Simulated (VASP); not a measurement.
# HgTe (Coloradoite) (F-43m) in VASP: notebook, part 2 of 2

VASP 6.6.1. The steps go on from the part before.

## (3) Relaxation of cell and atoms, BLYP

This run uses another cell than the first one, of 33.22 Å³/atom, 0.833 times its volume.

File INCAR:

```
SYSTEM = HgTe
  AGGAC = 1.0
  AGGAX = 1.0
  ALDAC = 0.0
  ALDAX = 1.0
  ALGO = Normal
  EDIFF = 1E-6
  EDIFFG = -0.005
  ENCUT = 600
  GGA = B5
  IBRION = 2
  ISIF = 3
  ISMEAR = 1
  LASPH = .TRUE.
  LCHARG = .FALSE.
  LREAL = .FALSE.
  LWAVE = .FALSE.
  NELM = 100
  NSW = 80
  PREC = Accurate
  SIGMA = 0.25
```

File KPOINTS:

```
k-points
0
G
  16 16 16
  0 0 0
```

File POSCAR:

```
HgTe
1.0
    0.0000000000      3.2145000000      3.2145000000
    3.2145000000      0.0000000000      3.2145000000
    3.2145000000      3.2145000000      0.0000000000
Hg Te
1 1
Direct
    0.0000000000      0.0000000000      0.0000000000
    0.2500000000      0.2500000000      0.2500000000
```

Potentials or basis: VASP PAW PBE potentials, release 64 (Hg, Te).

Run with:

```console
cat potpaw_PBE.64/Hg/POTCAR potpaw_PBE.64/Te/POTCAR > POTCAR
mpirun -np 1 vasp_std > vasp.out
```

OUTCAR:

```text
SYSTEM = HgTe
   EDIFF = 1E-6
   EDIFFG = -0.005
   ENCUT = 600
   GGA = B5
   IBRION = 2
   ISIF = 3
   ISMEAR = 1
   LASPH = .TRUE.
   LREAL = .FALSE.
   NELM = 100
   NSW = 80
   PREC = Accurate

 ion  position               nearest neighbor table
   1  0.000  0.000  0.000-   2 2.78   2 2.78   2 2.78   2 2.78
   2  0.250  0.250  0.250-   1 2.78   1 2.78   1 2.78   1 2.78

  LATTYP: Found a face centered cubic cell.
 ALAT       =     6.4290000000

  Lattice vectors:

 A1 = (   0.0000000000,   3.2145000000,   3.2145000000)
 A2 = (   3.2145000000,   0.0000000000,   3.2145000000)
 A3 = (   3.2145000000,   3.2145000000,   0.0000000000)

Analysis of symmetry for initial positions (statically):
=====================================================================
 Subroutine PRICEL returns:
 Original cell was already a primitive cell.

 Routine SETGRP: Setting up the symmetry group for a
 face centered cubic supercell.

 Subroutine GETGRP returns: Found 24 space group operations
 (whereof 24 operations were pure point group operations)
 out of a pool of 48 trial point group operations.

The static configuration has the point symmetry T_d .

Analysis of symmetry for dynamics (positions and initial velocities):
=====================================================================
 Subroutine PRICEL returns:
 Original cell was already a primitive cell.

 Routine SETGRP: Setting up the symmetry group for a
 face centered cubic supercell.

 Subroutine GETGRP returns: Found 24 space group operations
 (whereof 24 operations were pure point group operations)
 out of a pool of 48 trial point group operations.

The dynamic configuration has the point symmetry T_d .

 Subroutine INISYM returns: Found 24 space group operations
 (whereof 24 operations are pure point group operations),
 and found     1 'primitive' translations

----------------------------------------------------------------------------------------

[... 132 lines left out ...]

 number of electron      18.0000000 magnetization

 Free energy of the ion-electron system (eV)
  ---------------------------------------------------
  ext. energy  EPLUGINS =         0.00000000
  ---------------------------------------------------
  free energy    TOTEN  =        -2.42014006 eV

  energy without entropy =       -2.42143103  energy(sigma->0) =       -2.42057038

------------------------ aborting loop because EDIFF is reached ----------------------------------------

  FORCE on cell =-STRESS in cart. coord.  units (eV):
  Direction    XX          YY          ZZ          XY          YZ          ZX
  --------------------------------------------------------------------------------------
  -------------------------------------------------------------------------------------
  Total        3.3839979      3.3839979      3.3839979      0.0000000      0.0000000      0.0000000
  in kB       81.6150740     81.6150740     81.6150740      0.0000000      0.0000000      0.0000000
  external PRESSURE =      81.6150740 kB  Pullay stress =       0.0000000 kB
[... 95 lines left out ...]
--------------------------------------- Ionic step        4  -------------------------------------------

 number of electron      18.0000003 magnetization

 Free energy of the ion-electron system (eV)
  ---------------------------------------------------
  ext. energy  EPLUGINS =         0.00000000
  ---------------------------------------------------
  free energy    TOTEN  =        -2.70919097 eV

  energy without entropy =       -2.71192219  energy(sigma->0) =       -2.71010138

 E-fermi :   1.8822     XC(G=0):  -7.5222

 val. band max:        1.8431242980   @ k =   0.0000   0.0000   0.0000
 cond. band min:       2.0071934291   @ k =   0.0625   0.0000   0.0000
 fundamental gap:      0.1640691311
 Fermi energy:         1.8822487474

 k-point     1 :       0.0000    0.0000    0.0000
  band No.  band energies     occupation
      1      -9.0970      2.00000
      2      -4.6780      2.00000
      3      -4.6780      2.00000
      4      -4.6780      2.00000
      5      -4.3345      2.00000
      6      -4.3345      2.00000
      7       0.6622      2.00000
      8       1.8431      1.26132
      9       1.8431      1.26132
     10       1.8431      1.26132
     11       6.3419     -0.00000
     12       6.3419     -0.00000
     13       6.3419     -0.00000
[... 354 lines left out ...]
  band No.  band energies     occupation
      1      -9.0620      2.00000
      2      -4.6702      2.00000
      3      -4.6646      2.00000
      4      -4.6603      2.00000
      5      -4.3371      2.00000
      6      -4.3333      2.00000
      7       0.1446      2.00000
      8       1.6730      1.99791
      9       1.8020      1.51349
     10       2.2321     -0.06359
     11       6.1664     -0.00000
     12       6.4130     -0.00000
     13       6.5690     -0.00000

 [... further k-points ...]
[... 5 lines left out ...]
  --------------------------------------------------------------------------------------
  -------------------------------------------------------------------------------------
  Total       -0.0055686     -0.0055686     -0.0055686     -0.0000000      0.0000000      0.0000000
  in kB       -0.1111289     -0.1111289     -0.1111289     -0.0000000      0.0000000      0.0000000
  external PRESSURE =      -0.1111289 kB  Pullay stress =       0.0000000 kB
[... 17 lines left out ...]
  FREE ENERGIE OF THE ION-ELECTRON SYSTEM (eV)
  ---------------------------------------------------
  free  energy   TOTEN  =        -2.7091909680 eV

  energy  without entropy=       -2.7119221947  energy(sigma->0) =       -2.71010138

 reached required accuracy - stopping structural energy minimisation
```

CONTCAR:

```text
HgTe
   1.00000000000000
     0.0000000000000000    3.4240016348506166    3.4240016348506166
     3.4240016348506166    0.0000000000000000    3.4240016348506166
     3.4240016348506166    3.4240016348506166   -0.0000000000000000
  Hg              Te
     1     1
Direct
     0.0000000000000000    1.0000000000000000    1.0000000000000000
     0.2500000000000000    0.2500000000000000    0.2500000000000000

  0.00000000E+00  0.00000000E+00  0.00000000E+00
  0.00000000E+00  0.00000000E+00  0.00000000E+00
```

It took 4.6 min on 1 thread of AMD EPYC 9R45 (Zen 5), shared host; peak memory 0.31 GiB.

What came out:

```yaml
Free_energy: -2.7092 eV
Relaxed_volume: 40.14 Å³/atom
Relaxed_cell: a = 4.842 Å, b = 4.842 Å, c = 4.842 Å, α = 60.00°, β = 60.00°, γ = 60.00°
Space_group_after_relaxing_to_0.05_Å: F-43m (No. 216)
Energy_gained_by_relaxing: 144.5 meV/atom
Ionic_steps: 4
Pressure_after_relaxing: 0.0 GPa
Band_gap_on_the_k_mesh: none (metal or under the smearing width)
```

The path:
```tsv
step	energy change (eV)	largest force (eV/Å)	pressure (GPa)	volume (Å³)
1	0.0000	0.0000	8.16	66.43
2	-0.2752	0.0000	-1.09	84.06
3	-0.2890	0.0000	0.08	80.00
4	-0.2891	0.0000	-0.01	80.28
```

Final structure:
```yaml
crystal:
  lattice:
    - [0.00000, 3.42400, 3.42400]
    - [3.42400, 0.00000, 3.42400]
    - [3.42400, 3.42400, 0.00000]
  atoms:
    - { symbol: Hg, position: [0.00000, 0.00000, 0.00000] }
    - { symbol: Te, position: [0.25000, 0.25000, 0.25000] }
```

Caveat: the volume moved by over 15 % at a fixed basis, so the end points are rough; the PAW data sets were made with another functional, which shifts forces and pressure a little. The run has no spin-orbit coupling, so splittings on Hg, Te are missing.
